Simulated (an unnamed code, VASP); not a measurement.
# BN: VASP beside the unnamed code, part 2 of 2

One calculation is typed for both programs; each brings its own data sets. How far apart do they land? The cell is taken from a series of runs on this material, whose earlier steps may have relaxed, scaled, displaced or heated it; both programs get it as it stands.

VASP 6.6.1 and the unnamed code.

So far: Set-up; VASP: zone-centre phonons, PBE.

### 3. The unnamed code: zone-centre phonons, PBE

Level of this step: the unnamed code beside VASP: Kohn-Sham DFT, plane waves, PBE (unnamed code).

The unnamed code runs on its PAW soft_1 files.

The same cell, functional and mesh now go to the unnamed code, which takes its cutoff from its data sets.

Input file input.yaml:

```yaml
crystal:
  lattice:
    - [0.0, 1.8845245435, 1.7803647908]
    - [1.8845245435, 0.0, 1.7803647908]
    - [1.8845245435, 1.8845245435, 0.0]
  atoms:
    - { symbol: B, position: [0.0, 0.0, 0.0] }
    - { symbol: "N", position: [0.25, 0.25, 0.25] }
kpoints:
  mp_grid: { grid: [12, 12, 12] }
hamiltonian:
  xc: pbe
  pseudopotentials: { kind: paw, paw: { folder: soft_1 } }
scf:
  occupations: { method: fixed }
output:
  eigenvalues: true
phonons:
  method: dfpt
  dielectric: true
  rigid_motions: translations
```

Command:

```
$ dft run input.yaml --threads 4 --pin off --max-ram 10240MiB --backend cpu --events-out ev --progress --plain --runs-dir out
```

Numbers of over 12 decimals in the logs are rounded to 6 here.

Output:

```text
Engine: dft, x86_64-unknown-linux-gnu
Pseudopotentials: kind: paw
Pseudopotential: B, paw, valence charge 3, recommended cutoff 420 eV (normal), soft_1/B.paw
Pseudopotential: N, paw, valence charge 5, recommended cutoff 420 eV (normal), soft_1/N.paw
Functional definition: PBE
  parameter kappa = 0.804
  parameter beta = 0.066725
  exchange = pbe_x(kappa = kappa, mu = beta*pi^2/3)
  correlation = pbe_c(beta = beta)
Crystal: 2 atoms, lattice volume = 12.646 Å³
Basis set: ecut = 420 eV, 257 PW (Γ), exchange–correlation on 36×36×36 points (8 copies of the dense FFT grid, shifted against one another)
Bands: 8, of which v1, the nominal top of the filled ones, is band 4 counted from 1 (3 counted from 0)
Symmetry: 8 space group operations
k-points: 868 of 1728 (irreducible under 1 space group operation, time reversal used)
Non-local potential: B, projectors of the file, l = 0: 2, l = 1: 2, l = 2: 1
Non-local potential: N, projectors of the file, l = 0: 2, l = 1: 2, l = 2: 1
PAW form: soft (Blöchl's): semilocal exchange-correlation on the pseudo side does not see the compensation charge
PAW one-centre angular grid: B, 110 points (default); XC on 64 Gauss nodes
PAW one-centre angular grid: N, 110 points (default); XC on 64 Gauss nodes
Initial density: superposition of atomic densities (chi_scale 0.1, normalization cell, long waves kept (reshape's long-wave potential 0.00 eV rms))
Initial wavefunctions: pseudopotential atomic-orbital guess
Functional: x = pbe(κ = 0.804, μ = 0.219515), c = pbe(β = 0.066725)
SCF iter   1: F=—  HF=-542.739124 eV  |F-HF|=—  |Δ(HF+E_count)|=         —  Δρ=1.31e-1  dr2=1.83e0  ethr=3.10e-3  ⟨swp⟩=3.8  Hψ=39344  notcnv=0  defer=1596
preconditioner: auto → none  [insulator: Δε(μ)=4.697 eV  Ē_g=19.309 eV  n_scr=0 (ndim 8)  ℏωp=29.5 eV  f_vac=0.000  ε∞_Penn≈3.3]
SCF iter   2: F=—  HF=-542.239536 eV  |F-HF|=—  |Δ(HF+E_count)|=   5.00e-1  Δρ=6.25e-2  dr2=2.74e-1  ethr=3.10e-3  ⟨swp⟩=2.0  Hψ=20423  notcnv=0  defer=244
SCF iter   3: F=—  HF=-542.187284 eV  |F-HF|=—  |Δ(HF+E_count)|=   5.23e-2  Δρ=2.30e-2  dr2=3.99e-2  ethr=3.10e-3  ⟨swp⟩=3.0  Hψ=11345  notcnv=0  defer=1629
SCF iter   4: F=—  HF=-542.184459 eV  |F-HF|=—  |Δ(HF+E_count)|=   2.83e-3  Δρ=7.47e-3  dr2=4.32e-3  ethr=4.99e-4  ⟨swp⟩=1.9  Hψ=8202  notcnv=0  defer=1598
SCF iter   5: F=—  HF=-542.184457 eV  |F-HF|=—  |Δ(HF+E_count)|=   2.40e-6  Δρ=1.12e-3  dr2=9.30e-5  ethr=5.40e-5  ⟨swp⟩=3.0  Hψ=12092  notcnv=0  defer=1734
SCF iter   6: F=—  HF=-542.184477 eV  |F-HF|=—  |Δ(HF+E_count)|=   2.10e-5  Δρ=9.11e-5  dr2=7.21e-7  ethr=1.16e-6  ⟨swp⟩=2.0  Hψ=10416  notcnv=0  defer=102
SCF iter   7: F=—  HF=-542.184478 eV  |F-HF|=—  |Δ(HF+E_count)|=   4.37e-7  Δρ=4.10e-6  dr2=1.91e-9  ethr=9.01e-9  ⟨swp⟩=2.0  Hψ=10416  notcnv=0
SCF iter   8: F=-542.184478 eV  HF=-542.184478 eV  |F-HF|=2.16e-12  |Δ(HF+E_count)|=   1.02e-9  Δρ=1.41e-7  dr2=1.56e-12  ethr=1.25e-12  ⟨swp⟩=7.0  Hψ=37861  notcnv=0
SCF 1 converged in 8 iterations: F = -542.184478 eV  dr2 = 1.56e-12
  greatest PAW one-centre occupation: 0.783 electrons in one spin orbital (limit 2), on the N atom at site 1 (counted from 0), in its partial waves of l = 0
NSCF: frozen V_eff on 3 k-points
DFPT response loops at Γ: preconditioner auto → none (the input reference at scf.mixing.eps_inf says where Resta's filter doesn't serve); β = 0.50; Broyden in place of MSR1
SCF converged after 8 iterations
Free energy (F): -542.184478 eV
Harris-Foulkes:  -542.184478 eV  (|F-HF|=2.16e-12)
Internal energy: -542.184478 eV  (E = F + TS)
E sigma→0 (E₀):  -542.184478 eV
Fermi energy:    10.435060 eV
--- Per-component energies (eV) ---
  E_band       = 20.605722
  E_kinetic    = 179.660386
  E_local      = -165.565797  (includes V_loc(G=0)·N_el)
  E_nonlocal   = 41.943350
  E_hartree    = 50.731739
  E_xc         = -92.220410
  E_vxc        = -113.966671  (∫ρ·V_xc dr)
  E_paw        = -206.267204  (= ΣΔE_a)
  E_vpaw       = -22.929924  (= ΣTr[D̂ρ^β])
  E_aug_tail   = 0.000914  (compensation charges beyond the density's cutoff)
  E_ewald      = -350.467456
  E_smearing   = -0.000000  (= −TS)
  E_closure    = 0.000000  (closes the sum)
  Σ components = -542.184478   (vs F -542.184478, Δ=0.00e0)
--- Band table (eV; the first three rows and the last of 868) ---
  k-point 0: bands = ["-9.3677", "9.9462", "9.9462", "10.4351", "18.3722", "18.7655", "18.7655", "19.3222"]
  k-point 1: bands = ["-9.2076", "9.1931", "9.7593", "10.1711", "18.4678", "18.9743", "19.0059", "19.9991"]
  k-point 2: bands = ["-8.7337", "7.2326", "9.3023", "9.7756", "18.6261", "19.5428", "19.5631", "21.4211"]
  k-point 867: bands = ["-5.4560", "0.0374", "7.9068", "8.6821", "18.8992", "20.1613", "21.1643", "24.6803"]
--- Phonons (Γ-DFPT): 4 representative perturbations + reference, on 868 of 1728 k-points (Σ response iterations 12) ---
  k mesh reduced under 1 symmetry operation, with k and −k counted as one. Each operation leaves every solved perturbation unchanged. A smaller set is not considered because the run solves the response to a homogeneous field
  ASR residual: 3.166e-5 → 0.000e0 eV/Å²; symmetrization residual: 4.638e-7 eV/Å²
  ASR residual per site (eV/Å²): 1.97e-5 3.17e-5
  Γ frequencies (cm⁻¹): 0.00 0.00 0.00 930.03 930.03 972.88
  ε∞ (high-frequency dielectric tensor):
        4.793843     0.000000    -0.000000
        0.000000     4.793843    -0.000000
       -0.000000     0.000000     4.526236
  ε⁰ (static dielectric tensor: ions relaxed, cell fixed):
        7.761103    -0.000000    -0.000000
       -0.000000     7.761103     0.000000
       -0.000000     0.000000     6.821777
  ε⁰ − ε∞ (ionic part):
        2.967260    -0.000000    -0.000000
       -0.000000     2.967260     0.000000
       -0.000000     0.000000     2.295541
  softest optical mode at Γ: 930.03 cm⁻¹; the repairs (sum rule, projections) moved no ω² at Γ by more than (0.83 cm⁻¹)²
  Born effective charges Z* (e; rows j = field, columns β = displacement):
    site 0:
         2.00607   -0.00000    0.00000
        -0.00000    2.00607    0.00000
         0.00000    0.00000    1.84574
    site 1:
        -2.00607    0.00000    0.00000
         0.00000   -2.00607   -0.00000
         0.00000   -0.00000   -1.84574
  Z* charge neutrality: 6.423e-6 e pre-enforcement
  k-mesh period / interband length: 31.1 Å / 1.35 Å = 23.06 at k = (0.0000, 0.0000, 0.0000), direct gap 7.937 eV — 14 or more, which is no proof of convergence
  optical modes at Γ without the LO–TO term, one row a degenerate level:
      ω (cm⁻¹)  modes    IR ((D/Å)²/amu)
        930.03      2            30.4344
        972.88      1            12.8820
  optical modes at Γ + LO–TO along q̂ = [1.0000, 0.0000, 0.0000]:
      ω (cm⁻¹)  modes    IR ((D/Å)²/amu)
        930.03      1            15.2172
        972.88      1            12.8820
       1183.36      1            15.2172
  optical modes at Γ + LO–TO along q̂ = [0.0000, 1.0000, 0.0000]:
      ω (cm⁻¹)  modes    IR ((D/Å)²/amu)
        930.03      1            15.2172
        972.88      1            12.8820
       1183.36      1            15.2172
  optical modes at Γ + LO–TO along q̂ = [0.0000, 0.0000, 1.0000]:
      ω (cm⁻¹)  modes    IR ((D/Å)²/amu)
        930.03      2            30.4344
       1194.37      1            12.8820
```

Elapsed: 33 s, on 4 threads of Intel Xeon at 2.50GHz (Skylake/Cascade Lake), shared host; peak memory 0.61 GiB.

### 4. Side by side

Known differences besides the potentials themselves: fixed occupations in the unnamed code, narrow Gaussian smearing in VASP; the cutoff is 420 eV in the unnamed code and 600 eV in VASP. Total energies have different zeros and are not compared.

Compared:

```
                                    quantity  unnamed  VASP  difference
                                       ε∞ xx    4.79   4.79     +0.04 %
                                       ε∞ yy    4.79   4.79     +0.04 %
                                       ε∞ zz    4.53   4.52     +0.06 %
Born charge of B1 (mean of the diagonal) (e)    1.95   1.95        0.00
Born charge of N2 (mean of the diagonal) (e)   -1.95  -1.95        0.00
                  optical mode 1 to 2 (cm⁻¹)   930.0  935.4     -0.57 %
                       optical mode 3 (cm⁻¹)   972.9  977.2     -0.44 %
```

Modes are paired by rising frequency, not by their patterns, so a pair may set unlike modes beside each other; they are those without the splitting of longitudinal modes.

### 5. Results

| Quantity | Value |
| --- | --- |
| r.m.s. difference of the optical zone-centre modes, each program's sorted by frequency (zone-centre phonons, PBE) | 5.0 cm⁻¹ |
| difference in optical mode 1 to 2 (zone-centre phonons, PBE) | -0.6 % |

In words: The r.m.s. difference of the optical zone-centre modes, each program's sorted by frequency is 5.0 cm⁻¹ (zone-centre phonons, PBE). Among the rows given in per cent, the largest difference of the zone-centre phonons, PBE pair is in optical mode 1 to 2, -0.6 %. Such differences can come from data sets, numerical settings and the points named under the comparisons, not from the functional's error against experiment.

[Lines on the potential files, build, host, timing and source positions are cut from VASP's logs without a mark.]

[Logs are printed without paths, hosts, clocks, repeated set-up lines and the standing remarks that a program may print on its own settings, such as how far it seeks lower states.]

[Hosts, paths, dates, database ids (printed as entryN), source tags and the programs' standing remarks are cut or masked in the printed files.]

[VASP runs that did not converge can be left out without a line of their own.]
